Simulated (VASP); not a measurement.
# Cu3Pt (Pm-3m) in VASP: a series of runs, part 2 of 2

VASP 6.6.1. Earlier steps stand in the parts before.

## (3) Single point, r2SCAN (11.00 Å³/atom)

This run uses another cell than the first one, of 11.00 Å³/atom.

File POSCAR:

```
Cu3Pt
1.0
    3.5299721909      0.0000000000      0.0000000000
    0.0000000000      3.5299721909      0.0000000000
    0.0000000000      0.0000000000      3.5299721909
Cu Pt
3 1
Direct
    0.0000000000      0.5000000000      0.5000000000
    0.5000000000      0.0000000000      0.5000000000
    0.5000000000      0.5000000000      0.0000000000
    0.0000000000      0.0000000000      0.0000000000
```

File INCAR.step1:

```
ALGO     = Normal         # electronic algorithm
EDIFF    = 1E-4           # SCF threshold, eV
ENCUT    = 520            # plane-wave cutoff, eV
GGA      = PE             # functional
ISMEAR   = 0              # smearing method
LASPH    = T              # aspherical terms in the spheres
LCHARG   = F              # write CHGCAR
LREAL    = F              # projectors in reciprocal space
LWAVE    = T              # write WAVECAR
NBANDS   = 30             # bands
NELM     = 60             # most SCF steps
PREC     = Accurate       # precision mode
SIGMA    = 0.1            # smearing width, eV
```

File INCAR.step2:

```
ALGO     = Normal         # electronic algorithm
EDIFF    = 1E-6           # SCF threshold, eV
ENCUT    = 520            # plane-wave cutoff, eV
ISIF     = 2              # what is computed and relaxed
ISMEAR   = 0              # smearing method
ISTART   = 1            
LASPH    = T              # aspherical terms in the spheres
LCHARG   = T              # write CHGCAR
LELF     = T              # ELF
LMIXTAU  = T            
LREAL    = F              # projectors in reciprocal space
LVHAR    = T            
LWAVE    = F              # write WAVECAR
METAGGA  = R2SCAN         # meta-GGA
NBANDS   = 30             # bands
NELM     = 60             # most SCF steps
PREC     = Accurate       # precision mode
SIGMA    = 0.1            # smearing width, eV
```

File KPOINTS:

```
k-points
0
Gamma
  12 12 12
```

Potentials or basis: VASP PAW PBE potentials, release 64 (Cu, Pt).

Launch:

```bash
cat potpaw_PBE.64/Cu/POTCAR potpaw_PBE.64/Pt/POTCAR > POTCAR
cp INCAR.step1 INCAR
mpirun -np 1 vasp_std > vasp.out
cp INCAR.step2 INCAR
mpirun -np 1 vasp_std > vasp.out
```

Run time: 9.4 min. Hardware: 1 thread of Intel Xeon 8259CL, shared host; peak memory 0.24 GiB.

Results (log left out):

- Free energy: -84.0378 eV
- Pressure: 34.9 GPa
- Band gap on the k mesh: zero (an odd number of electrons rules out a gap without spin polarisation)

Levels at points of the mesh, in eV from the Fermi level:
| k point | band 18 | band 19 | band 20 | band 21 | band 22 | band 23 | band 24 | band 25 | band 26 | band 27 |
| --- | --- | --- | --- | --- | --- | --- | --- | --- | --- | --- |
| (0.00, 0.00, 0.00) | -0.78 | -0.02 | -0.02 | -0.02 | 1.92 | 1.92 | 1.92 | 8.53 | 10.99 | 10.99 |
| (0.50, 0.00, 0.00) | -1.98 | -1.80 | -1.44 | -1.33 | -0.08 | 7.63 | 7.63 | 8.78 | 8.78 | 9.32 |
| (0.50, 0.50, 0.00) | -2.26 | -1.83 | -1.83 | -0.01 | -0.01 | 1.15 | 2.21 | 10.30 | 11.74 | 11.74 |
| (0.50, 0.50, 0.50) | -0.89 | -0.89 | -0.73 | -0.73 | -0.73 | -0.55 | -0.55 | 4.82 | 6.91 | 6.91 |

Caveat: the cell stands under pressure; the PAW data sets were made with another functional, which shifts forces and pressure a little; spin-orbit coupling is left out, which moves the levels of the heavy elements.

## (4) Single point, r2SCAN (11.37 Å³/atom)

This run uses another cell than the first one, of 11.37 Å³/atom.

File POSCAR:

```
Cu3Pt
1.0
    3.5696381198      0.0000000000      0.0000000000
    0.0000000000      3.5696381198      0.0000000000
    0.0000000000      0.0000000000      3.5696381198
Cu Pt
3 1
Direct
    0.0000000000      0.5000000000      0.5000000000
    0.5000000000      0.0000000000      0.5000000000
    0.5000000000      0.5000000000      0.0000000000
    0.0000000000      0.0000000000      0.0000000000
```

File INCAR.step1:

```
PREC = Accurate
ENCUT = 520
ISMEAR = 0
SIGMA = 0.1
LREAL = False
LASPH = True
NELM = 100
NBANDS = 30
GGA = PE
ALGO = Normal
EDIFF = 1E-4
LWAVE = True
LCHARG = False
```

File INCAR.step2:

```
PREC = Accurate
ENCUT = 520
EDIFF = 1E-6
ISMEAR = 0
SIGMA = 0.1
LREAL = False
LASPH = True
NELM = 100
ALGO = Normal
ISIF = 2
LWAVE = False
LCHARG = False
METAGGA = R2SCAN
LMIXTAU = True
NBANDS = 30
ISTART = 1
```

File KPOINTS:

```
Automatic mesh
0
Gamma
  12 12 12
```

Launch:

```bash
cat potpaw_PBE.64/Cu/POTCAR potpaw_PBE.64/Pt/POTCAR > POTCAR
cp INCAR.step1 INCAR
mpirun -np 1 vasp_std > vasp.out
cp INCAR.step2 INCAR
mpirun -np 1 vasp_std > vasp.out
```

Run time: 9.7 min. Hardware: 1 thread of Intel Xeon 8259CL, shared host; peak memory 0.24 GiB.

The run converged. Its results:

```yaml
Free_energy: -84.3118 eV
Pressure: 23.8 GPa
Band_gap_on_the_k_mesh: zero (an odd number of electrons rules out a gap without spin polarisation)
```

Levels at points of the mesh, in eV from the Fermi level:
| k point | band 19 | band 20 | band 21 | band 22 | band 23 | band 24 | band 25 | band 26 |
| --- | --- | --- | --- | --- | --- | --- | --- | --- |
| (0.00, 0.00, 0.00) | -0.04 | -0.04 | -0.04 | 1.96 | 1.96 | 1.96 | 8.29 | 10.62 |
| (0.50, 0.00, 0.00) | -1.73 | -1.39 | -1.28 | -0.09 | 7.49 | 7.49 | 8.60 | 8.60 |
| (0.50, 0.50, 0.00) | -1.76 | -1.76 | -0.01 | -0.01 | 1.08 | 2.14 | 10.13 | 11.54 |
| (0.50, 0.50, 0.50) | -0.86 | -0.62 | -0.62 | -0.62 | -0.54 | -0.54 | 4.60 | 6.66 |

Caveat: the cell stands under pressure; the PAW data sets were made with another functional, which shifts forces and pressure a little; spin-orbit coupling is left out, which moves the levels of the heavy elements.

## (5) Single point, r2SCAN (11.75 Å³/atom)

This run uses another cell than the first one, of 11.75 Å³/atom.

File POSCAR:

```
Cu3Pt
1.0
    3.6084415742      0.0000000000      0.0000000000
    0.0000000000      3.6084415742      0.0000000000
    0.0000000000      0.0000000000      3.6084415742
Cu Pt
3 1
Direct
    0.0000000000      0.5000000000      0.5000000000
    0.5000000000      0.0000000000      0.5000000000
    0.5000000000      0.5000000000      0.0000000000
    0.0000000000      0.0000000000      0.0000000000
```

File INCAR.step1:

```
PREC = Accurate
ENCUT = 520
ISMEAR = 0
SIGMA = 0.1
LREAL = F
LASPH = T
NELM = 100
NBANDS = 30
GGA = PE
ALGO = Normal
EDIFF = 1E-4
LWAVE = T
LCHARG = F
```

File INCAR.step2:

```
PREC = Accurate
ENCUT = 520
EDIFF = 1E-6
ISMEAR = 0
SIGMA = 0.1
LREAL = F
LASPH = T
NELM = 100
ALGO = Normal
ISIF = 2
LWAVE = F
LCHARG = F
METAGGA = R2SCAN
LMIXTAU = T
NBANDS = 30
ISTART = 1
```

KPOINTS is that of step 4.

Potentials or basis: VASP PAW PBE potentials, release 64 (Cu, Pt).

Launch:

```bash
cat potpaw_PBE.64/Cu/POTCAR potpaw_PBE.64/Pt/POTCAR > POTCAR
cp INCAR.step1 INCAR
mpirun -np 1 vasp_std > vasp.out
cp INCAR.step2 INCAR
mpirun -np 1 vasp_std > vasp.out
```

OUTCAR:

```text
PREC = Accurate
   ENCUT = 520
   EDIFF = 1E-6
   ISMEAR = 0
   LREAL = F
   LASPH = T
   NELM = 100
   ISIF = 2
   METAGGA = R2SCAN
   ISTART = 1

 ion  position               nearest neighbor table
   1  0.000  0.500  0.500-   2 2.55   3 2.55   4 2.55   3 2.55   4 2.55   2 2.55   4 2.55   4 2.55
                             2 2.55   3 2.55   3 2.55   2 2.55
   2  0.500  0.000  0.500-   1 2.55   3 2.55   4 2.55   3 2.55   4 2.55   1 2.55   3 2.55   3 2.55
                             1 2.55   4 2.55   4 2.55   1 2.55
   3  0.500  0.500  0.000-   1 2.55   2 2.55   4 2.55   1 2.55   2 2.55   2 2.55   4 2.55   2 2.55
                             1 2.55   4 2.55   1 2.55   4 2.55
   4  0.000  0.000  0.000-   1 2.55   2 2.55   3 2.55   1 2.55   2 2.55   1 2.55   3 2.55   1 2.55
                             2 2.55   3 2.55   2 2.55   3 2.55

  LATTYP: Found a simple cubic cell.
 ALAT       =     3.6084415742

  Lattice vectors:

 A1 = (   3.6084415742,   0.0000000000,   0.0000000000)
 A2 = (   0.0000000000,   3.6084415742,   0.0000000000)
 A3 = (   0.0000000000,   0.0000000000,   3.6084415742)

Analysis of symmetry for initial positions (statically):
=====================================================================
 Subroutine PRICEL returns:
[... 172 lines left out ...]
  free energy    TOTEN  =       -84.49187669 eV

  energy without entropy =      -84.48538412  energy(sigma->0) =      -84.48863040

 E-fermi :   9.1639     XC(G=0): -14.4655

 val. band max:        9.1478465361   @ k =   0.5000   0.5000   0.0000
 cond. band min:       9.1708675340   @ k =   0.4167   0.3333   0.0833
 fundamental gap:      0.0230209979
 Fermi energy:         9.1639475719

 k-point     1 :       0.0000    0.0000    0.0000
  band No.  band energies     occupation
      1      -1.0004      2.00000
      2       2.9158      2.00000
      3       2.9158      2.00000
      4       3.9088      2.00000
      5       3.9088      2.00000
      6       3.9088      2.00000
[... 781 lines left out ...]
     29      22.6612      0.00000
     30      23.1263      0.00000

 [... further k-points ...]
[... 5 lines left out ...]
  --------------------------------------------------------------------------------------
  -------------------------------------------------------------------------------------
  Total        4.3168629      4.3168629      4.3168629     -0.0000000     -0.0000000     -0.0000000
  in kB      147.2040666    147.2040666    147.2040666     -0.0000000     -0.0000000     -0.0000000
  external PRESSURE =     147.2040666 kB  Pullay stress =       0.0000000 kB

 VOLUME and BASIS-vectors are now :
 -----------------------------------------------------------------------------
  energy-cutoff  :      520.00
  volume of cell :       46.98
      direct lattice vectors                 reciprocal lattice vectors
     3.608441574  0.000000000  0.000000000     0.277127946  0.000000000  0.000000000
     0.000000000  3.608441574  0.000000000     0.000000000  0.277127946  0.000000000
     0.000000000  0.000000000  3.608441574     0.000000000  0.000000000  0.277127946

 POSITION                                       TOTAL-FORCE (eV/Angst)
 -----------------------------------------------------------------------------------
      0.00000      1.80422      1.80422         0.000000      0.000000      0.000000
      1.80422      0.00000      1.80422         0.000000      0.000000      0.000000
      1.80422      1.80422      0.00000         0.000000      0.000000      0.000000
      0.00000      0.00000      0.00000         0.000000      0.000000      0.000000
 -----------------------------------------------------------------------------------
    total drift:                                0.000000      0.000000      0.000000

  FREE ENERGIE OF THE ION-ELECTRON SYSTEM (eV)
  ---------------------------------------------------
  free  energy   TOTEN  =       -84.4918766875 eV

  energy  without entropy=      -84.4853841199  energy(sigma->0) =      -84.48863040
```

It took 9.8 min on 1 thread of Intel Xeon 8259CL, shared host; peak memory 0.25 GiB.

What came out:

```
Free energy            : -84.4919 eV
Pressure               : 14.7 GPa
Band gap on the k mesh : zero (an odd number of electrons rules out a gap without spin polarisation)
```

Caveat: the cell stands under pressure; the PAW data sets were made with another functional, which shifts forces and pressure a little; spin-orbit coupling is left out, which moves the levels of the heavy elements.

## (6) Summary

```tsv
task	cell	cutoff (eV)	gap on the mesh (eV)	pressure (GPa)
relaxation of cell and atoms	relaxed to 15 GPa from a = 3.601 Å, 4 atoms	600	none	14.9
single point	a = 3.530 Å, 4 atoms	520	none	34.9
single point	a = 3.570 Å, 4 atoms	520	none	23.8
single point	a = 3.608 Å, 4 atoms	520	none	14.7
```

Alike in all rows: level r2SCAN; potentials or basis VASP PAW PBE potentials, release 64 (Cu, Pt); no spin polarisation; k mesh 12 × 12 × 12; smearing gaussian 0.1 eV.

Caveats: the PAW data sets were made with another functional, which shifts forces and pressure a little; spin-orbit coupling is left out, which moves the levels of the heavy elements; the cell stands under pressure (at least some runs); the cell is relaxed towards a set pressure, so the run minimises the enthalpy, not the energy (at least some runs).

Absolute energies hang on the potentials; compare differences alone.

The gap in the log of VASP goes by the Fermi energy; the results here count the filled bands.